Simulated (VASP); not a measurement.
# Which native defect does GaS form most easily?, part 11 of 17

Aim: formation energies of the vacancies and antisites of GaS, in the two limits of its composition. The start is a cell from a database of measured crystal structures.

VASP 6.6.1, plane waves and PAW; the level of theory is named at each step.

So far. Step 11 (Going on with the relaxation, 31 atoms, charge -1): The 4 first neighbours (Ga and S) lie 2.40 Å from the site on average (2.37 to 2.48) in the perfect crystal and 2.46 Å on average after the relaxation (+2.7 %, spread from 2.11 to 3.15 Å).

### 12. The defect cell, 31 atoms, charge -3, defect Ga vacancy

Level of this step: PBE; plane waves and PAW (Ga, S) (VASP).

This cell carries charge -3, set by NELECT and balanced by a uniform background.

Contents of INCAR:

```
SYSTEM = Ga15S16
PREC = Normal
ENCUT = 300
EDIFF = 1E-05
NELM = 120
ISMEAR = 0
SIGMA = 0.05
LREAL = Auto
ALGO = Fast
GGA = PE
NELECT = 144
LORBIT = 11
LWAVE = True
LCHARG = .FALSE.
NCORE = 8
IBRION = 2
NSW = 50
ISIF = 2
EDIFFG = -0.03
POTIM = 0.4
MAXMIX = 40
ISYM = 0
```

Contents of POSCAR:

```
Ga15S16
1.0
    7.2862163590      0.0000000000      0.0000000000
   -3.6431081796      6.3100484646      0.0000000000
    0.0000000000      0.0000000000     17.0378239567
Ga S
15 16
Direct
    0.3333333300      0.6666666700      0.8226865200
    0.8333333300      0.1666666700      0.8226865200
    0.8333333300      0.6666666700      0.8226865200
    0.1666666700      0.3333333300      0.3226865200
    0.1666666700      0.8333333300      0.3226865200
    0.6666666700      0.3333333300      0.3226865200
    0.6666666700      0.8333333300      0.3226865200
    0.3348933600      0.1682383100      0.6780362900
    0.3333333300      0.6666666700      0.6773134800
    0.8333333300      0.1666666700      0.6773134800
    0.8333333300      0.6666666700      0.6773134800
    0.1666666700      0.3333333300      0.1773134800
    0.1666666700      0.8333333300      0.1773134800
    0.6666666700      0.3333333300      0.1773134800
    0.6666666700      0.8333333300      0.1773134800
    0.3333333300      0.1666666700      0.3866971200
    0.3333333300      0.6666666700      0.3866971200
    0.8333333300      0.1666666700      0.3866971200
    0.8333333300      0.6666666700      0.3866971200
    0.1671280300      0.3320003100      0.8853394600
    0.1688673300      0.8323980200      0.8863823900
    0.6677781200      0.3364230200      0.8848195200
    0.6666666700      0.8333333300      0.8866971200
    0.3333333300      0.1666666700      0.1133028800
    0.3333333300      0.6666666700      0.1133028800
    0.8333333300      0.1666666700      0.1133028800
    0.8333333300      0.6666666700      0.1133028800
    0.1666666700      0.3333333300      0.6133028800
    0.1666666700      0.8333333300      0.6133028800
    0.6666666700      0.3333333300      0.6133028800
    0.6666666700      0.8333333300      0.6133028800
```

Contents of KPOINTS:

```
Automatic mesh
0
Gamma
2 2 1
0 0 0
```

PAW data sets: Ga and S (PBE family, release 64).

Started as:

```
mpirun -np 8 vasp_std
```

Output:

```text
[... set-up lines as in an earlier step ...]
 entering main loop
       N       E                     dE             d eps       ncg     rms          rms(c)
DAV:   1     0.624589944178E+03    0.62459E+03   -0.41663E+04   712   0.873E+02
DAV:   2    -0.552782105525E+02   -0.67987E+03   -0.65127E+03   888   0.190E+02
DAV:   3    -0.123962922734E+03   -0.68685E+02   -0.67855E+02   824   0.658E+01
DAV:   4    -0.126480164103E+03   -0.25172E+01   -0.24971E+01   920   0.133E+01
DAV:   5    -0.126542132863E+03   -0.61969E-01   -0.61738E-01   848   0.222E+00BRMIX: very serious problems
 the old and the new charge density differ
 old charge density:   141.00000 new  144.00000
    0.252E+01
RMM:   6    -0.119760398513E+03    0.67817E+01   -0.12756E+01   704   0.676E+00    0.184E+01
RMM:   7    -0.119917150237E+03   -0.15675E+00   -0.75901E+00   709   0.522E+00    0.813E+00
RMM:   8    -0.119687091524E+03    0.23006E+00   -0.19140E+00   727   0.279E+00    0.757E+00
RMM:   9    -0.118997197719E+03    0.68989E+00   -0.41099E-01   716   0.139E+00    0.378E+00
[...]
1 F= -.11888786E+03 E0= -.11886221E+03  d E =-.118888E+03
[... from here on, the cycles between the ionic steps are left out ...]
   2 F= -.11924517E+03 E0= -.11922080E+03  d E =-.357315E+00
   4 F= -.11935692E+03 E0= -.11933364E+03  d E =-.469057E+00
   7 F= -.11948950E+03 E0= -.11946650E+03  d E =-.361478E-01
  10 F= -.11951526E+03 E0= -.11949254E+03  d E =-.224858E-01
  13 F= -.11952514E+03 E0= -.11950314E+03  d E =-.961374E-02
  16 F= -.11953784E+03 E0= -.11951599E+03  d E =-.513584E-02
  19 F= -.11954944E+03 E0= -.11952954E+03  d E =-.167313E-01
  22 F= -.11956845E+03 E0= -.11955107E+03  d E =-.190109E-01
  25 F= -.11957491E+03 E0= -.11955812E+03  d E =-.484102E-02
  28 F= -.11959069E+03 E0= -.11957442E+03  d E =-.919935E-02
  31 F= -.11959752E+03 E0= -.11958146E+03  d E =-.682840E-02
  34 F= -.11960452E+03 E0= -.11958847E+03  d E =-.325637E-02
  37 F= -.11960821E+03 E0= -.11959209E+03  d E =-.694738E-02
  40 F= -.11961092E+03 E0= -.11959485E+03  d E =-.757203E-03
  42 F= -.11961097E+03 E0= -.11959485E+03  d E =-.799364E-03
  43 F= -.11961144E+03 E0= -.11959526E+03  d E =-.477346E-03
 trial-energy change:   -0.000477  1 .order   -0.000473   -0.000746   -0.000201
 step:   2.2748(harm=  2.2748)  dis= 0.01122  next Energy=  -119.611476 (dE=-0.511E-03)
 reached required accuracy - stopping structural energy minimisation
 writing wavefunctions
```

Elapsed: 4.2 min, on 8 MPI ranks of Intel Xeon Platinum 8259CL at 2.50GHz (Skylake/Cascade Lake), shared host; peak memory 1 GiB; 33 min of CPU time.

Parts of OUTCAR (step 12):

```text
  Total       25.8666820     25.9926513     18.7648882      0.0136178     -0.0050479     -0.0143362
  in kB       52.9056948     53.1633425     38.3802395      0.0278529     -0.0103246     -0.0293221
  external PRESSURE =      48.1497589 kB  Pullay stress =       0.0000000 kB

 POSITION                                       TOTAL-FORCE (eV/Angst)
 -----------------------------------------------------------------------------------
      0.00761      4.20711     13.99928         0.005299      0.003499     -0.020907
      5.46766      1.02439     13.98030        -0.011708     -0.002797     -0.007262
      3.64540      4.20457     14.00369         0.001617      0.003250     -0.011371
      0.04222      2.08282      5.46621        -0.004291      0.003506     -0.001317
     -1.82244      5.30383      5.46629         0.000458     -0.005458     -0.004502
      3.60079      2.08355      5.46584         0.004015      0.004002     -0.001666
      1.82182      5.25487      5.45651         0.002452     -0.002821     -0.017302
      1.81646      1.08702     12.47550         0.003647     -0.005449      0.010379
      0.03353      4.24404     11.54333         0.007692      0.002959      0.014548
      5.46429      1.01606     11.52850        -0.001580     -0.006939     -0.000277
      3.60855      4.24172     11.54789        -0.002301      0.006013      0.004403
      0.04526      2.08142      2.99406        -0.007626      0.005787      0.000812
     -1.82199      5.30599      2.98938        -0.000021     -0.011583      0.000696
      3.59830      2.08212      2.99295         0.006796      0.006095      0.000077
[...]
-----------------------------------------------------------------------------------
    total drift:                                0.004453      0.014913      0.029129

  FREE ENERGIE OF THE ION-ELECTRON SYSTEM (eV)
  ---------------------------------------------------
  free  energy   TOTEN  =      -119.6114430365 eV

  energy  without entropy=     -119.5790785870  energy(sigma->0) =     -119.59526081

[... 2 parts as in an earlier step ...]

[... 2 further parts left out ...]
[key lines of the parts left out:]
E-fermi :   2.6439
```

Step by step (22 of 43):

| step | energy less that of the first step (eV) | largest force (eV/Å) |
| --- | --- | --- |
| 1 | 0.0000 | 1.3719 |
| 3 | -0.4679 | 0.6672 |
| 5 | -0.5211 | 0.4482 |
| 7 | -0.6016 | 0.1749 |
| 9 | -0.6192 | 0.1115 |
| 11 | -0.6277 | 0.1349 |
| 13 | -0.6373 | 0.1384 |
| 15 | -0.6448 | 0.1385 |
| 17 | -0.6598 | 0.1403 |
| 19 | -0.6616 | 0.1795 |
| 21 | -0.6773 | 0.1350 |
| 23 | -0.6822 | 0.2367 |
| 25 | -0.6870 | 0.3758 |
| 27 | -0.7000 | 0.1260 |
| 29 | -0.7079 | 0.1072 |
| 31 | -0.7097 | 0.0820 |
| 33 | -0.7134 | 0.0867 |
| 35 | -0.7193 | 0.0615 |
| 37 | -0.7203 | 0.0741 |
| 39 | -0.7223 | 0.0393 |
| 41 | -0.7231 | 0.0519 |
| 43 | -0.7236 | 0.0262 |

The atoms that moved most (Å):

```
atom      dx      dy      dz  length
 Ga8  -0.011   0.025   0.923   0.924
 S20   0.132  -0.086  -0.378   0.409
 S22  -0.120  -0.109  -0.348   0.384
 S21  -0.013   0.098  -0.290   0.306
 S29  -0.001   0.130   0.248   0.280
 S30  -0.091  -0.036   0.234   0.253
 S28   0.087  -0.033   0.229   0.247
 S31   0.001   0.004  -0.141   0.141
```

The relaxed structure:

```xyz
31
Lattice="7.2862 0.0000 0.0000 -3.6431 6.3100 0.0000 0.0000 0.0000 17.0378" Properties=species:S:1:pos:R:3 pbc="T T T"
Ga    0.0076    4.2071   13.9993
Ga    5.4677    1.0244   13.9803
Ga    3.6454    4.2046   14.0037
Ga    0.0422    2.0828    5.4662
Ga   -1.8224    5.3038    5.4663
Ga    3.6008    2.0836    5.4658
Ga    1.8218    5.2549    5.4565
Ga    1.8165    1.0870   12.4755
Ga    0.0335    4.2440   11.5433
Ga    5.4643    1.0161   11.5285
Ga    3.6086    4.2417   11.5479
Ga    0.0453    2.0814    2.9941
Ga   -1.8220    5.3060    2.9894
Ga    3.5983    2.0821    2.9929
Ga    1.8225    5.2553    3.0119
S     1.8218    1.0519    6.6109
S    -0.0062    4.2045    6.5355
S     5.4644    1.0583    6.5305
S     3.6494    4.2043    6.5366
S     0.1403    2.0087   14.7067
S    -1.8153    5.3500   14.8119
S     3.5202    2.0136   14.7273
S     1.8255    5.2505   15.1595
S     1.8213    1.0527    1.8416
S    -0.0039    4.2032    1.9290
S     5.4651    1.0593    1.9346
S     3.6472    4.2038    1.9277
S     0.0869    2.0699   10.6785
S    -1.8230    5.3883   10.6970
S     3.5523    2.0674   10.6830
S     1.8223    5.2627   10.3083
```

The run ended after 43 ionic steps, 0.724 eV below its first step, once the forces on the free atoms met EDIFFG = -0.03.

The 4 first neighbours (Ga and S) lie 2.40 Å from the site on average (2.37 to 2.48) in the perfect crystal and 1.96 Å on average after the relaxation (-18.2 %, spread from 1.52 to 2.17 Å).

Levels at the Fermi energy are partly filled: the carrier is shared among close levels or spread over a band.

### 13. Energies of this defect, 31 atoms, defect vacancy, element Ga

This step: point defect, PBE; plane waves and PAW (VASP 6.6.1).

This step runs nothing: it gathers the runs above.

This step gave:

```
formation energy of the neutral defect    : 3.337 eV
gap of the perfect supercell, on its mesh : 1.868 eV
dielectric constant in the correction     : 7.859
host formation enthalpy                   : -0.6386 eV/atom
```

The formation energy is the energy of the relaxed defect cell less that of the perfect cell, with each removed atom booked to its reference and each added atom taken from it. For charge q, q times the Fermi level (the perfect cell's valence-band top plus E_F) and an image-charge term are added.

References, in eV an atom: Ga -2.908 (crystal Cmce) and S -4.111 (S8 molecule). They were run at the supercell's cutoff and functional, without U, and count both elements from their own phases.

By charge state:

```csv
charge,"formation energy, Fermi level at the valence-band top (eV)",of which image charge (eV),shift of the far core potentials (eV),moment (μB),largest move from the displaced start (Å)
-1,3.905,0.124,-1.026,no spin,0.77
0,3.337,0.000,-0.243,1.00,0.90
```

The image-charge term is the point-charge Madelung energy over a dielectric constant of 7.86 (electrons and ions), scaled by 1 − (1 − 1/ε)/3. The potential shift aligns the single-particle levels and is not added to the energies; levels within 0.4 eV of an edge, or in cells whose shift exceeds 0.2 eV, are left out, since at this cell size they may be band states; some may be the defect's own. The shift reaches 1.03 eV here; since it is left out, levels between charges can be wrong by as much, and with them the order of the charges.

Levels between neighbouring charges run, above the valence-band top: (0/-1) at 0.57 eV. The gap of the perfect cell on its mesh is 1.87 eV; a level outside it means that one of its two charges is never the lower one for a Fermi level in the gap.

### 14. Relaxing the defect, 31 atoms, charge 0, defect S vacancy

This step: PBE; plane waves and PAW (Ga, S) (VASP 6.6.1).

System of this step: Ga16S15. The cell holds 31 atoms: 16 Ga and 15 S. Its edges and angles: a = 7.286 Å, b = 7.286 Å, c = 17.038 Å, α = 90.0°, β = 90.0°, γ = 120.0°. It derives from GaS. Nearest the centre at fractional (0.333, 0.167, 0.387): Ga6 at 2.39 Å, Ga7 at 2.39 Å, Ga5 at 2.44 Å, S18 at 3.64 Å, S17 at 3.64 Å, S19 at 3.64 Å, Ga13 at 4.14 Å, Ga15 at 4.14 Å.

Changes to INCAR since step 12:

```diff
@@ -1,2 +1,2 @@
-SYSTEM = Ga15S16
+SYSTEM = Ga16S15
 PREC = Normal
@@ -10,6 +10,5 @@
 GGA = PE
-NELECT = 144
 LORBIT = 11
 LWAVE = True
-LCHARG = .FALSE.
+LCHARG = .TRUE.
 NCORE = 8
```

Changes to POSCAR since step 12:

```diff
@@ -1,2 +1,2 @@
-Ga15S16
+Ga16S15
 1.0
@@ -6,4 +6,5 @@
 Ga S
-15 16
+16 15
 Direct
+    0.3333333300      0.1666666700      0.8226865200
     0.3333333300      0.6666666700      0.8226865200
@@ -11,7 +12,7 @@
     0.8333333300      0.6666666700      0.8226865200
-    0.1666666700      0.3333333300      0.3226865200
-    0.1666666700      0.8333333300      0.3226865200
-    0.6666666700      0.3333333300      0.3226865200
+    0.1565735700      0.3322931300      0.3204927400
+    0.1623578600      0.8307457500      0.3221295900
+    0.6708397200      0.3382897800      0.3224602000
     0.6666666700      0.8333333300      0.3226865200
-    0.3348933600      0.1682383100      0.6780362900
+    0.3333333300      0.1666666700      0.6773134800
     0.3333333300      0.6666666700      0.6773134800
@@ -23,3 +24,2 @@
     0.6666666700      0.8333333300      0.1773134800
-    0.3333333300      0.1666666700      0.3866971200
     0.3333333300      0.6666666700      0.3866971200
@@ -27,5 +27,5 @@
     0.8333333300      0.6666666700      0.3866971200
-    0.1671280300      0.3320003100      0.8853394600
-    0.1688673300      0.8323980200      0.8863823900
-    0.6677781200      0.3364230200      0.8848195200
+    0.1666666700      0.3333333300      0.8866971200
+    0.1666666700      0.8333333300      0.8866971200
+    0.6666666700      0.3333333300      0.8866971200
     0.6666666700      0.8333333300      0.8866971200
```

KPOINTS is that of step 12.

Started as:

```
mpirun -np 8 vasp_std
```

Output:

```text
[... set-up lines as in an earlier step ...]
 entering main loop
       N       E                     dE             d eps       ncg     rms          rms(c)
DAV:   1     0.594153007506E+03    0.59415E+03   -0.39521E+04   680   0.862E+02
DAV:   2    -0.606316632361E+02   -0.65478E+03   -0.63428E+03   889   0.187E+02
DAV:   3    -0.127340155471E+03   -0.66708E+02   -0.66085E+02   800   0.654E+01
DAV:   4    -0.129723085055E+03   -0.23829E+01   -0.23706E+01   928   0.132E+01
[...]
RMM:  13    -0.125596981813E+03   -0.11210E-03   -0.71545E-04   741   0.647E-02    0.347E-02
RMM:  14    -0.125596952525E+03    0.29288E-04   -0.13760E-04   700   0.303E-02    0.856E-03
RMM:  15    -0.125596956083E+03   -0.35574E-05   -0.44982E-05   538   0.168E-02
   1 F= -.12559696E+03 E0= -.12559696E+03  d E =-.125597E+03
[... from here on, the cycles between the ionic steps are left out ...]
   2 F= -.12563732E+03 E0= -.12563732E+03  d E =-.403661E-01
   3 F= -.12567832E+03 E0= -.12567832E+03  d E =-.813652E-01
   4 F= -.12571324E+03 E0= -.12571324E+03  d E =-.349229E-01
   5 F= -.12574970E+03 E0= -.12574970E+03  d E =-.713820E-01
   6 F= -.12578014E+03 E0= -.12578014E+03  d E =-.304355E-01
   7 F= -.12579745E+03 E0= -.12579745E+03  d E =-.477438E-01
   8 F= -.12582539E+03 E0= -.12582539E+03  d E =-.279385E-01
   9 F= -.12586050E+03 E0= -.12586050E+03  d E =-.630511E-01
  10 F= -.12588752E+03 E0= -.12588752E+03  d E =-.270191E-01
  11 F= -.12589299E+03 E0= -.12589299E+03  d E =-.324870E-01
  12 F= -.12590323E+03 E0= -.12590323E+03  d E =-.102444E-01
  13 F= -.12590484E+03 E0= -.12590484E+03  d E =-.118542E-01
  14 F= -.12590695E+03 E0= -.12590695E+03  d E =-.210838E-02
  15 F= -.12590706E+03 E0= -.12590706E+03  d E =-.221563E-02
  16 F= -.12590705E+03 E0= -.12590705E+03  d E =-.221275E-02
  17 F= -.12590797E+03 E0= -.12590797E+03  d E =-.921962E-03
  18 F= -.12590821E+03 E0= -.12590821E+03  d E =-.115831E-02
  19 F= -.12590877E+03 E0= -.12590877E+03  d E =-.561731E-03
 trial-energy change:   -0.000562  1 .order   -0.000549   -0.000815   -0.000283
 step:   3.1020(harm=  3.1020)  dis= 0.00768  next Energy=  -125.908834 (dE=-0.624E-03)
 reached required accuracy - stopping structural energy minimisation
 writing wavefunctions
```

It took 1.8 min on 8 MPI ranks; peak memory 1.1 GiB.

OUTCAR, selected parts (step 14):

```text
  Total       -2.5805077     -2.7132451      0.0766613     -0.0484026     -0.0143089     -0.0012065
  in kB       -5.2779693     -5.5494601      0.1567970     -0.0989990     -0.0292662     -0.0024676
  external PRESSURE =      -3.5568775 kB  Pullay stress =       0.0000000 kB

 POSITION                                       TOTAL-FORCE (eV/Angst)
 -----------------------------------------------------------------------------------
      1.82135      1.05159     14.01733         0.000270      0.000468     -0.002377
     -0.00060      4.20646     14.01053         0.000154      0.000315     -0.002021
      5.46447      1.05205     14.01055         0.000217     -0.000112     -0.002248
      3.64323      4.20652     14.01047        -0.000021      0.000085     -0.002650
      0.21640      1.97657      5.54063         0.003892     -0.004527      0.007228
     -1.82464      5.54321      5.54888         0.005134     -0.007997      0.004834
      3.40186      1.96245      5.54500         0.000232      0.009491      0.003162
      1.81800      5.25713      5.52722         0.004004     -0.000074      0.021698
      1.82138      1.05161     11.54361        -0.000246      0.000238     -0.007435
      0.00072      4.20725     11.53542        -0.000353     -0.000189     -0.004502
      5.46444      1.05057     11.53541         0.000029      0.000401     -0.004211
      3.64197      4.20720     11.53524         0.000313      0.000180     -0.003782
      0.06933      2.06036      3.01491        -0.008591      0.003917      0.002242
     -1.82518      5.34315      3.02602         0.001415     -0.006003      0.000960
[...]
-----------------------------------------------------------------------------------
    total drift:                                0.005308     -0.004022      0.026505

  FREE ENERGIE OF THE ION-ELECTRON SYSTEM (eV)
  ---------------------------------------------------
  free  energy   TOTEN  =      -125.9087722825 eV

  energy  without entropy=     -125.9087722825  energy(sigma->0) =     -125.90877228

[... 2 parts as in an earlier step ...]

[... 2 further parts left out ...]
[key lines of the parts left out:]
E-fermi :   1.5557
```

The steps of the relaxation:

```
step  energy less that of the first step (eV)  largest force (eV/Å)
   1                                   0.0000                0.5882
   2                                  -0.0404                0.4673
   3                                  -0.0814                0.4235
   4                                  -0.1163                0.3379
   5                                  -0.1527                0.2763
   6                                  -0.1832                0.2220
   7                                  -0.2005                0.3820
   8                                  -0.2284                0.3315
   9                                  -0.2635                0.2349
  10                                  -0.2906                0.1788
  11                                  -0.2960                0.1832
  12                                  -0.3063                0.1027
  13                                  -0.3079                0.1013
  14                                  -0.3100                0.0554
  15                                  -0.3101                0.0512
  16                                  -0.3101                0.0511
  17                                  -0.3110                0.0420
  18                                  -0.3113                0.0387
  19                                  -0.3118                0.0252
```

The atoms that moved most (Å):

| atom | dx | dy | dz | length |
| --- | --- | --- | --- | --- |
| Ga5 | 0.286 | -0.120 | 0.080 | 0.321 |
| Ga7 | -0.254 | -0.172 | 0.051 | 0.311 |
| Ga6 | 0.019 | 0.301 | 0.060 | 0.308 |
| S24 | -0.004 | -0.002 | -0.159 | 0.159 |
| S19 | 0.028 | -0.017 | -0.116 | 0.121 |
| S17 | -0.034 | -0.014 | -0.107 | 0.113 |
| S18 | -0.007 | 0.032 | -0.106 | 0.111 |
| Ga15 | -0.077 | -0.044 | 0.000 | 0.089 |

The relaxed structure:

```
Ga S
1.0
     7.28622    0.00000    0.00000
    -3.64311    6.31005    0.00000
     0.00000    0.00000   17.03782
Ga S
16 15
Direct
  0.33330 0.16665 0.82272
  0.33323 0.66663 0.82232
  0.83334 0.16673 0.82232
  0.83334 0.66664 0.82232
  0.18632 0.31324 0.32520
  0.18881 0.87847 0.32568
  0.62239 0.31100 0.32545
  0.66608 0.83314 0.32441
  0.33330 0.16666 0.67753
  0.33348 0.66675 0.67705
  0.83322 0.16649 0.67705
  0.83322 0.66675 0.67704
  0.17278 0.32652 0.17695
  0.17289 0.84677 0.17761
  0.65259 0.32637 0.17731
  0.66587 0.83309 0.18133
  0.32762 0.66444 0.38044
  0.83493 0.17172 0.38047
  0.83579 0.66389 0.37988
  0.16652 0.33346 0.88633
  0.16650 0.83307 0.88633
  0.66690 0.33346 0.88633
  0.66663 0.83332 0.88621
  0.33271 0.16641 0.10397
  0.33106 0.66591 0.11820
  0.83341 0.16796 0.11817
  0.83368 0.66579 0.11849
  0.16685 0.33313 0.61334
  0.16685 0.83375 0.61333
  0.66621 0.33312 0.61334
  0.66663 0.83333 0.61321
```

The run ended after 19 ionic steps, 0.312 eV below its first step, once the forces on the free atoms met EDIFFG = -0.03.

The 3 first neighbours (Ga) lie 2.37 Å from the site in the perfect crystal and 2.11 Å on average after the relaxation (-10.8 %).

[end of part 11 of 17]

[Lines on the potential files, build, host, timing and source positions are cut from VASP's logs without a mark.]

[Logs are printed without paths, hosts, clocks, repeated set-up lines and the standing remarks that a program may print on its own settings, such as how far it seeks lower states.]

[Hosts, paths, dates, database ids (printed as entryN), source tags and the programs' standing remarks are cut or masked in the printed files.]

[In band tables of VASP the shares of atoms and orbitals are scaled to a sum of 1 inside the atoms' spheres.]

[Runs that stopped without an error message from VASP are left out.]
